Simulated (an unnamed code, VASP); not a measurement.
# WS2 (Tungstenite): VASP beside the unnamed code, part 2 of 2

Aim: how closely do two programs agree when they are given the same cell, functional and k mesh?  The cell comes out of the VASP series on this material, whose earlier steps may have relaxed, scaled or displaced it; both programs get it as it stands.

VASP 6.6.1 and the unnamed code.

So far. Step 4 (Differences): The walks stopped with 0.00 GPa left in the unnamed code and 0.02 GPa in VASP; each walk ends within a tolerance, so the volume difference is uncertain by about these residues over the bulk modulus, most in soft cells.

## (5) the unnamed code: zone-centre phonons, r2SCAN

Level of this step: the unnamed code beside VASP: Kohn-Sham DFT, plane waves, r2SCAN (unnamed code).

Second derivatives magnify differences that forces hide, and they need a tight electronic threshold.

The cell comes out of the VASP series on this material, whose earlier steps may have relaxed, scaled or displaced it; both programs get it as it stands.

input.yaml

```yaml
crystal:
  lattice:
    - [3.175795417, 0.0, 0.0]
    - [-1.5878977085, 2.7503195083, 0.0]
    - [0.0, 0.0, 12.9718015124]
  atoms:
    - { symbol: W, position: [0.3333333333, 0.6666666667, 0.25] }
    - { symbol: W, position: [0.6666666667, 0.3333333333, 0.75] }
    - { symbol: S, position: [0.3333333333, 0.6666666667, 0.6298629521] }
    - { symbol: S, position: [0.6666666667, 0.3333333333, 0.1298629521] }
    - { symbol: S, position: [0.3333333333, 0.6666666667, 0.8701370479] }
    - { symbol: S, position: [0.6666666667, 0.3333333333, 0.3701370479] }
hamiltonian:
  xc: r2scan
  pseudopotentials: { kind: paw }
kpoints:
  mp_grid: { grid: [8, 8, 2] }
scf:
  occupations: { method: gaussian, width: 0.05 }
phonons:
  method: dfpt
  qpoints: [[0, 0, 0]]
```

Launch:

```sh
$ dft run input.yaml --threads 4 --pin off --max-ram 9216MiB --backend cpu --events-out ev --progress --plain --runs-dir out
```

Numbers of over 12 decimals in the logs are rounded to 6 here.

Log:

```text
[...]
Crystal: 6 atoms, lattice volume = 113.302 Å³
Basis set: ecut = 500 eV, 2873 PW (Γ), exchange–correlation on 120×120×480 points (125 copies of the dense FFT grid, shifted against one another)
Bands: 32, of which v1, the nominal top of the filled ones, is band 26 counted from 1 (25 counted from 0)
Symmetry: 24 space group operations
k-points: 42 of 128 (irreducible under 2 space group operations, time reversal used)
[...]
non-analytic LO–TO correction: not included (Born effective charges unavailable; polar crystals: no LO–TO splitting at Γ)
--- Phonons (arbitrary-q DFPT): 1 explicit q-point ---
  q = [0, 0, 0] (of the zone-centre solve; hermiticity 2.55e-6, symmetrization 3.27e-8): -0.00 -0.00 0.00 17.67 17.67 29.00 296.19 296.19 297.32 297.32 356.00 356.00 356.27 356.27 421.88 424.20 438.74 440.72
  sum rule: each row above includes the acoustic sum rule's correction from the zone centre's row sums; it moved no ω² by more than (1.67 cm⁻¹)²
[key lines of the parts left out:]
SCF converged after 10 iterations
Free energy (F): -24423.304501 eV
Fermi energy:    11.193615 eV
```

Run time: 64 s. Hardware: 4 threads of Arm Neoverse V2, shared host; peak memory 2.2 GiB; 4.1 min of CPU time.

## (6) VASP: zone-centre phonons, r2SCAN

The same cell, functional, mesh and smearing now go to VASP, with its own data sets and cutoff.

INCAR

```
SYSTEM = WS2
PREC = Accurate
ENCUT = 400
EDIFF = 1E-08
NELM = 100
ISMEAR = 0
SIGMA = 0.05
LREAL = .FALSE.
ALGO = Normal
METAGGA = R2SCAN
LASPH = .TRUE.
NBANDS = 24
LORBIT = 11
LWAVE = .FALSE.
LCHARG = .FALSE.
KPAR = 4
IBRION = 6
NFREE = 2
POTIM = 0.015
ISIF = 2
NSW = 1
```

POSCAR

```
WS2
1.0
    3.1757954170      0.0000000000      0.0000000000
   -1.5878977085      2.7503195083      0.0000000000
    0.0000000000      0.0000000000     12.9718015124
W S
2 4
Direct
    0.3333333333      0.6666666667      0.2500000000
    0.6666666667      0.3333333333      0.7500000000
    0.3333333333      0.6666666667      0.6298629521
    0.6666666667      0.3333333333      0.1298629521
    0.3333333333      0.6666666667      0.8701370479
    0.6666666667      0.3333333333      0.3701370479
```

KPOINTS

```
Automatic mesh
0
Gamma
8 8 2
0 0 0
```

Potentials, in the order of the species: W and S (PBE family, release 64).

Launch:

```sh
$ mpirun -np 4 vasp_std
```

Log:

```text
[banner, memory and clock lines left out]
running    4 mpi-ranks, on    1 nodes
[...]
[... a notice as in an earlier step ...]

 LDA part: xc-table for (None), standard interpolation
 POSCAR, INCAR and KPOINTS ok, starting setup
[...]
entering main loop
       N       E                     dE             d eps       ncg     rms          rms(c)
[... 13 cycles as in an earlier step ...]
DAV:  14    -0.140352480096E+03   -0.88488E-07   -0.32968E-06  1320   0.122E-02    0.261E-02
DAV:  15    -0.140352479752E+03    0.34400E-06   -0.10990E-06  1376   0.628E-03    0.616E-03
DAV:  16    -0.140352479698E+03    0.54084E-07   -0.19334E-07  1272   0.321E-03    0.427E-03
DAV:  17    -0.140352479771E+03   -0.72439E-07   -0.27763E-08  1080   0.108E-03    0.103E-03
DAV:  18    -0.140352479781E+03   -0.10375E-07   -0.24046E-09   744   0.318E-04    0.457E-04
DAV:  19    -0.140352479776E+03    0.52987E-08   -0.15237E-09   752   0.240E-04
   1 F= -.14035248E+03 E0= -.14035248E+03  d E =-.110614E-11
[... from here on, the cycles between the ionic steps are left out ...]
   2 F= -.14034998E+03 E0= -.14034998E+03  d E =-.380585E-12
   3 F= -.14034998E+03 E0= -.14034998E+03  d E =-.698144E-13
   4 F= -.14034869E+03 E0= -.14034869E+03  d E =-.215615E-11
   5 F= -.14034869E+03 E0= -.14034869E+03  d E =-.216014E-11
   6 F= -.14035126E+03 E0= -.14035126E+03  d E =-.327458E-12
   7 F= -.14035126E+03 E0= -.14035126E+03  d E =-.264571E-12
   8 F= -.14035034E+03 E0= -.14035034E+03  d E =-.616962E-11
   9 F= -.14035032E+03 E0= -.14035032E+03  d E =-.246450E-12
 Finite differences progress:
  Degree of freedom:   4/  4
  Displacement:        2/  2
  Total:               8/  8
```

Parts of OUTCAR (step 6):

```text
  FREE ENERGIE OF THE ION-ELECTRON SYSTEM (eV)
  ---------------------------------------------------
  free  energy   TOTEN  =      -140.3503184045 eV

  energy  without entropy=     -140.3503184045  energy(sigma->0) =     -140.35031840

[... 1 part as in an earlier step ...]

[... 1 further part left out ...]
[key lines of the parts left out:]
E-fermi :   5.6141
```

## (7) Side by side

What differs besides the data sets and the points named for the pairs above, as far as they apply: VASP uses finite displacements, the unnamed code perturbation theory. Total energies have different zeros and are not compared.

Both answers:

```csv
quantity,unnamed code,VASP,difference
mode 4 to 5 (cm⁻¹),17.7,17.9,-0.2
mode 6 (cm⁻¹),29.0,29.0,0.0
mode 7 to 8 (cm⁻¹),296.2,297.2,-0.35 %
mode 9 to 10 (cm⁻¹),297.3,298.4,-0.35 %
mode 11 to 12 (cm⁻¹),356.0,356.7,-0.19 %
mode 13 to 14 (cm⁻¹),356.3,356.9,-0.19 %
mode 15 (cm⁻¹),421.9,424.1,-0.53 %
mode 16 (cm⁻¹),424.2,426.4,-0.51 %
mode 17 (cm⁻¹),438.7,438.6,+0.02 %
mode 18 (cm⁻¹),440.7,440.6,+0.04 %
```

## (8) Summary of results

| Item | Value |
| --- | --- |
| difference in volume (relaxation of cell and atoms, r2SCAN) | 1.1 % |
| difference in mode 4 to 5 (zone-centre phonons, r2SCAN) | -0.23 cm⁻¹ |
| difference in mode 15 (zone-centre phonons, r2SCAN) | -0.5 % |

**Reading.** The difference in volume is 1.1 % (relaxation of cell and atoms, r2SCAN), within the 1.2 % picked in this series as the mark of a large difference, as far as the stopping tolerances let one tell. Among the rows given in per cent, the largest difference of the zone-centre phonons, r2SCAN pair is in mode 15, -0.5 %. Differences of this kind measure data sets and numerical settings, not the functional's error against experiment.

[Lines on the potential files, build, host, timing and source positions are cut from VASP's logs without a mark.]

[Logs are printed without paths, hosts, clocks, repeated set-up lines and the standing remarks that a program may print on its own settings, such as how far it seeks lower states.]

[Hosts, paths, dates, database ids (printed as entryN), source tags and the programs' standing remarks are cut or masked in the printed files.]
